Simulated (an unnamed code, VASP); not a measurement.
# Cross-check of CdCl2 between VASP and the unnamed code, part 2 of 2

Wanted: the spread between two codes on one cell, functional and k mesh. The cell is taken from a series of VASP runs on this material, whose earlier steps may have relaxed, scaled or displaced it; both programs get it as it stands.

VASP 6.6.1 and the unnamed code.

So far: Set-up; the unnamed code: band structure, HSE06.

## 3. VASP: band structure, HSE06

Level of this step: HSE06; plane waves and PAW (Cd, Cl) (VASP).

The same cell, functional, mesh and smearing now go to VASP, with its own data sets and cutoff.

Lines of VASP's logs that name or quote its potential files are left out.

The run reads the wave functions of an earlier VASP run, which isn't shown here.

Contents of INCAR:

```
SYSTEM = CdCl2
PREC = Accurate
ENCUT = 400
EDIFF = 1E-06
NELM = 100
ISMEAR = 0
SIGMA = 0.02
LREAL = .FALSE.
ALGO = Normal
LHFCALC = .TRUE.
AEXX = 0.25
GGA = PE
HFSCREEN = 0.2
LASPH = .TRUE.
NBANDS = 19
PRECFOCK = Fast
LORBIT = 11
LWAVE = .FALSE.
LCHARG = .FALSE.
KPAR = 4
ISIF = 2
```

Contents of POSCAR:

```
CdCl2
1.0
    1.9250000420      1.1113992930      5.8200000000
   -1.9250000420      1.1113992930      5.8200000000
    0.0000000000     -2.2227985850      5.8200000000
Cd Cl
1 2
Direct
    0.0000000000      0.0000000000      0.0000000000
    0.2525217022      0.2525217022      0.2525217022
    0.7474782978      0.7474782978      0.7474782978
```

Contents of KPOINTS:

```
Automatic mesh
0
Gamma
4 4 4
0 0 0
```

Contents of KPOINTS_OPT:

```
Line mode
8
Line-mode
Reciprocal
  0.00000000   0.00000000   0.00000000 GAMMA
  0.50000000   0.00000000   0.00000000 L

  0.50000000   0.00000000   0.00000000 L
  0.50000000   0.19097768  -0.19097768 B1

  0.80902232   0.50000000   0.19097768 B
  0.50000000   0.50000000   0.50000000 Z

  0.50000000   0.50000000   0.50000000 Z
  0.00000000   0.00000000   0.00000000 GAMMA

  0.00000000   0.00000000   0.00000000 GAMMA
  0.34548884   0.00000000  -0.34548884 X

  0.65451116   0.34548884   0.00000000 Q
  0.50000000   0.50000000   0.00000000 F

  0.50000000   0.50000000   0.00000000 F
  0.65451116   0.65451116   0.19097768 P1

  0.65451116   0.65451116   0.19097768 P1
  0.50000000   0.50000000   0.50000000 Z

  0.50000000   0.00000000   0.00000000 L
  0.80902232   0.34548884   0.34548884 P
```

Potentials, in the order of the species: Cd and Cl (PBE family, release 64).

Run with:

```bash
> mpirun -np 4 vasp_std
```

Numbers of over 12 decimals in the logs are rounded to 6 here.

The program printed:

```text
[banner, memory and clock lines left out]
running    4 mpi-ranks, on    1 nodes
 distrk:  each k-point on    1 cores,    4 groups
 distr:  one band on    1 cores,    1 groups

 POSCAR found type information on POSCAR CdCl
 POSCAR found :  2 types and       3 ions
 LDA part: xc-table for (Slater+PW92), standard interpolation
 found WAVECAR, reading the header
 POSCAR, INCAR and KPOINTS ok, starting setup
 FFT: planning ... GRIDC
 FFT: planning ... GRID_SOFT
 FFT: planning ... GRID
 reading WAVECAR
 the WAVECAR file was read successfully
 initial charge from wavefunction
 entering main loop
       N       E                     dE             d eps       ncg     rms          rms(c)
DAV:   1    -0.977850755778E+01   -0.97785E+01   -0.45474E-01   494   0.568E+00    0.150E+00
DAV:   2    -0.978389313686E+01   -0.53856E-02   -0.34609E-02   550   0.197E+00    0.911E-01
DAV:   3    -0.978255536869E+01    0.13378E-02   -0.32872E-03   620   0.571E-01    0.549E-01
DAV:   4    -0.978233361563E+01    0.22175E-03   -0.53596E-04   561   0.203E-01    0.335E-01
DAV:   5    -0.978228211090E+01    0.51505E-04   -0.69163E-05   536   0.756E-02    0.200E-01
DAV:   6    -0.978226331388E+01    0.18797E-04   -0.13820E-05   549   0.346E-02    0.119E-01
DAV:   7    -0.978225701132E+01    0.63026E-05   -0.52539E-06   554   0.196E-02    0.702E-02
DAV:   8    -0.978225496744E+01    0.20439E-05   -0.16700E-06   416   0.113E-02    0.416E-02
DAV:   9    -0.978225425828E+01    0.70916E-06   -0.64785E-07   256   0.732E-03
   1 F= -.97822543E+01 E0= -.97822543E+01  d E =-.154435E-26
 Start KPOINTS_OPT (optional k-point list driver)
k-point batch [1-13\72]
       N       E                     dE             ncg
DAV:   1     0.266899896900E+03   -0.70035E+04      502
DAV:   2    -0.213759697030E+04   -0.24045E+04      572
DAV:   3    -0.233668172796E+04   -0.19908E+03      570
DAV:   4    -0.234071782564E+04   -0.40361E+01      632
DAV:   5    -0.234076485244E+04   -0.47027E-01      656
DAV:   6    -0.234076553391E+04   -0.68146E-03      658
DAV:   7    -0.234076554742E+04   -0.13512E-04      643
DAV:   8    -0.234076554774E+04   -0.31924E-06      523
[...]
k-point batch [66-72\72]
       N       E                     dE             ncg
DAV:   1     0.243477442530E+04   -0.51453E+04      266
DAV:   2     0.111044022995E+04   -0.13243E+04      319
DAV:   3     0.100472248766E+04   -0.10572E+03      299
DAV:   4     0.100265226707E+04   -0.20702E+01      337
DAV:   5     0.100262595704E+04   -0.26310E-01      356
DAV:   6     0.100262557877E+04   -0.37827E-03      352
DAV:   7     0.100262557148E+04   -0.72857E-05      346
DAV:   8     0.100262557132E+04   -0.16367E-06      263
```

Parts of OUTCAR (step 3):

```text
ion  position               nearest neighbor table
   1  0.000  0.000  0.000-   3 2.63   3 2.63   2 2.63   2 2.63   3 2.63   2 2.63
   2  0.253  0.253  0.253-   1 2.63   1 2.63   1 2.63
   3  0.747  0.747  0.747-   1 2.63   1 2.63   1 2.63

  LATTYP: Found a trigonal (rhomboedric) cell.
 ALAT       =     6.2300267696
 COS(alpha) =     0.8090535200

 Subroutine GETGRP returns: Found 12 space group operations
 (whereof 12 operations were pure point group operations)

The static configuration has the point symmetry D_3d.

 Found     13 irreducible k-points:

   k-points           NKPTS =     13   k-points in BZ     NKDIM =     64   number of bands    NBANDS=     19

   dimension x,y,z NGX =    42 NGY =   42 NGZ =   42
   dimension x,y,z NGXF=    84 NGYF=   84 NGZF=   84

   ENCUT  =  400.0 eV  29.40 Ry    5.42 a.u.  10.16 10.16 10.16*2*pi/ulx,y,z

   NELECT =      26.0000    total number of electrons

 k-points in reciprocal lattice and weights: Automatic mesh
   0.00000000  0.00000000  0.00000000       0.016
   0.25000000 -0.00000000  0.00000000       0.094
   0.50000000 -0.00000000  0.00000000       0.047
   0.25000000  0.25000000  0.00000000       0.094
   0.50000000  0.25000000 -0.00000000       0.188
  -0.25000000  0.25000000  0.00000000       0.094
   0.50000000  0.50000000  0.00000000       0.047
   0.25000000  0.25000000  0.25000000       0.031
   0.50000000  0.25000000  0.25000000       0.094
  -0.25000000  0.25000000  0.25000000       0.094
   0.50000000  0.50000000  0.25000000       0.094
  -0.25000000  0.50000000  0.25000000       0.094
   0.50000000  0.50000000  0.50000000       0.016

  exchange ACFDT corr.  =         0.00000000  see jH, gK, PRB 81, 115126

 average (electrostatic) potential at core
       1 -33.3575       2 -90.0643       3 -90.0643

 E-fermi :  -1.1149

 k-point     1 :       0.0000    0.0000    0.0000
  band No.  band energies     occupation
    ...
      9      -1.9317      2.00000
     10      -1.9317      2.00000
     11      -1.4766      2.00000
     12      -1.4766      2.00000
     13      -1.4503      2.00000
     14       3.7041      0.00000
     15       6.2701      0.00000
     16       9.3348      0.00000
     17       9.3348      0.00000
     18      11.3897      0.00000
    ...

 k-point     2 :       0.2500   -0.0000    0.0000
  band No.  band energies     occupation
    ...
      9      -3.2037      2.00000
     10      -2.5662      2.00000
     11      -2.3905      2.00000
     12      -1.5400      2.00000
     13      -1.5378      2.00000
     14       5.1489      0.00000
     15       7.4564      0.00000
     16       8.5565      0.00000
     17      10.1987      0.00000
     18      10.5987      0.00000
    ...

 k-point     3 :       0.5000   -0.0000    0.0000
  band No.  band energies     occupation
    ...
      9      -4.0297      2.00000
     10      -2.8848      2.00000
     11      -2.8448      2.00000
     12      -1.9393      2.00000
     13      -1.5854      2.00000
     14       5.3512      0.00000
     15       7.6255      0.00000
     16       9.7671      0.00000
     17      10.1207      0.00000
     18      10.6182      0.00000
    ...

  Total        0.6571221      0.6571221      0.6674945     -0.0000000      0.0000000      0.0000000
  in kB       14.0922894     14.0922894     14.3147305     -0.0000000      0.0000000      0.0000000
  external PRESSURE =      14.1664364 kB  Pullay stress =       0.0000000 kB

  energy-cutoff  :      400.00
  volume of cell :       74.71
      direct lattice vectors                 reciprocal lattice vectors
     1.925000042  1.111399293  5.820000000     0.259740254  0.149961106  0.057273769
    -1.925000042  1.111399293  5.820000000    -0.259740254  0.149961106  0.057273769
     0.000000000 -2.222798585  5.820000000     0.000000000 -0.299922211  0.057273769

 POSITION                                       TOTAL-FORCE (eV/Angst)
 -----------------------------------------------------------------------------------
      0.00000      0.00000      0.00000        -0.000000     -0.000000     -0.000000
      0.00000      0.00000      4.40903         0.000000     -0.000000     -0.078805
      0.00000      0.00000     13.05097         0.000000      0.000000      0.078805
 -----------------------------------------------------------------------------------
    total drift:                                0.000000     -0.000000      0.000000

  FREE ENERGIE OF THE ION-ELECTRON SYSTEM (eV)
  ---------------------------------------------------
  free  energy   TOTEN  =        -9.7822542583 eV

  energy  without entropy=       -9.7822542583  energy(sigma->0) =       -9.78225426

 total charge
# of ion       s       p       d       tot
------------------------------------------
    1        0.297   0.235   9.657  10.189
    2        1.595   3.542   0.000   5.137
    3        1.595   3.542   0.000   5.137
--------------------------------------------------
tot          3.487   7.319   9.657  20.463

[... 3 further parts left out ...]
```

The k-mesh is coarse for exact exchange; levels may shift by about 0.1 eV on a finer one.

## 4. Comparison

Known differences besides the potentials themselves: exact exchange at q = 0 is treated differently, which shows on coarse meshes; VASP keeps PBE cores, the unnamed code makes them for the functional; the data sets hold 34 valence electrons in the unnamed code (default PAW (the set named soft_2) files) and 26 in VASP; the cutoff is 420 eV in the unnamed code and 400 eV in VASP; VASP takes a coarser grid for exact exchange (PRECFOCK = Fast). Total energies have different zeros and are not compared.

The two programs side by side:

| quantity | unnamed code | VASP | difference |
| --- | --- | --- | --- |
| pressure (GPa) | 1.51 | 1.42 | +0.09 |
| pressure without the unnamed code's Pulay correction (GPa) | 1.43 | 1.42 | +0.01 |
| gap over the path points (eV) | 4.972 | 4.966 | +0.006 |

Forces (eV/Å; atoms numbered as in POSCAR):

| atom | unnamed code x, y, z | VASP x, y, z |
| --- | --- | --- |
| Cd1 | 0.000, 0.000, 0.000 | 0.000, 0.000, 0.000 |
| Cl2 | 0.000, 0.000, -0.035 | 0.000, 0.000, -0.079 |
| Cl3 | 0.000, 0.000, 0.035 | 0.000, 0.000, 0.079 |

Levels at points of the path, from each program's valence-band top (eV; 4 filled, then empty):

| k (reciprocal lattice) | unnamed code | VASP |
| --- | --- | --- |
| 0.000 0.000 0.000 | -0.68 -0.22 -0.22 -0.20 4.97 7.52 10.55 | -0.67 -0.21 -0.21 -0.19 4.97 7.53 10.60 |
| 0.429 0.000 0.000 | -1.66 -1.54 -0.61 -0.32 6.64 8.85 11.01 | -1.66 -1.54 -0.61 -0.32 6.63 8.88 11.05 |
| 0.500 0.109 -0.109 | -2.13 -1.94 -0.49 -0.44 6.99 9.93 10.71 | -2.13 -1.94 -0.49 -0.44 6.98 9.97 10.75 |
| 0.677 0.500 0.323 | -1.50 -0.89 -0.68 -0.25 6.69 9.44 9.89 | -1.50 -0.88 -0.67 -0.25 6.68 9.44 9.92 |
| 0.429 0.429 0.429 | -0.80 -0.80 -0.10 -0.10 6.04 7.60 10.86 | -0.79 -0.79 -0.10 -0.10 6.04 7.61 10.91 |
| 0.000 0.000 0.000 | -0.68 -0.22 -0.22 -0.20 4.97 7.52 10.55 | -0.67 -0.21 -0.21 -0.19 4.97 7.53 10.60 |
| 0.296 0.000 -0.296 | -2.20 -1.97 -0.69 -0.20 7.02 9.74 10.74 | -2.20 -1.97 -0.69 -0.20 7.01 9.77 10.78 |
| 0.544 0.456 0.000 | -1.87 -1.22 -0.18 -0.04 6.18 8.30 10.35 | -1.87 -1.21 -0.18 -0.04 6.18 8.32 10.38 |
| 0.500 0.500 0.000 | -1.78 -1.22 -0.07 0.00 6.04 8.07 10.35 | -1.77 -1.21 -0.07 0.00 6.03 8.09 10.38 |
| 0.566 0.566 0.082 | -1.77 -1.22 -0.08 -0.04 6.07 8.12 10.37 | -1.76 -1.22 -0.08 -0.04 6.06 8.15 10.40 |

The forces differ by 21 meV/Å r.m.s., which is 55.9 % of the r.m.s. force of 0.04 eV/Å (both taken over all components). Among the levels compared at these points, filled levels agree within 13 meV and empty ones within 44 meV. The unnamed code's pressure holds a Pulay correction of 0.07 GPa; VASP's holds none.

## 5. Further runs

Further runs change the set-up of one program: the unnamed code's method, potentials or start, or VASP's data sets, cutoff or form of LDA. The table gives the unnamed code less VASP for each quantity, since a change that brings one quantity closer may part another.

| run | r.m.s. force difference (meV/Å) | pressure (GPa) | gap over the path points (eV) | pressure without the unnamed code's Pulay correction (GPa) |
| --- | --- | --- | --- | --- |
| as above | 21 | 0.089 | 0.0061 | 0.015 |
| cores kept as stored | 22 | 0.067 | 0.0066 | -0.0068 |
| norm-conserving potentials (cutoff 1071 eV) | 12 | 0.25 | 0.062 |  |

Wall times of the further runs, in the table's order: the unnamed code 38 s and the unnamed code 2.9 min, on 4 threads of Arm Neoverse V1, shared host.

## 6. Outcome

```yaml
r_m_s_force_difference_band_structure_hse06: 21 meV/Å
```

What this shows: The r.m.s. force difference is 21 meV/Å (band structure, HSE06), beyond the 12 meV/Å picked in this series as the mark of a large difference. Band structure, HSE06, cores kept as stored: the difference in pressure without the unnamed code's Pulay correction goes from 0.015 to -0.0068 GPa. Band structure, HSE06, norm-conserving potentials (cutoff 1071 eV): r.m.s. force difference goes from 21 to 12 meV/Å; the difference in pressure goes from 0.089 to 0.25 GPa; the difference in gap over the path points goes from 0.0061 to 0.062 eV. 1 further run of this series is not shown here. Such differences can come from data sets, numerical settings and the points named under the comparisons, not from the functional's error against experiment.

[Lines on the potential files, build, host, timing and source positions are cut from VASP's logs without a mark.]

[Logs are printed without paths, hosts, clocks, repeated set-up lines and the standing remarks that a program may print on its own settings, such as how far it seeks lower states.]

[Hosts, paths, dates, database ids (printed as entryN), source tags and the programs' standing remarks are cut or masked in the printed files.]
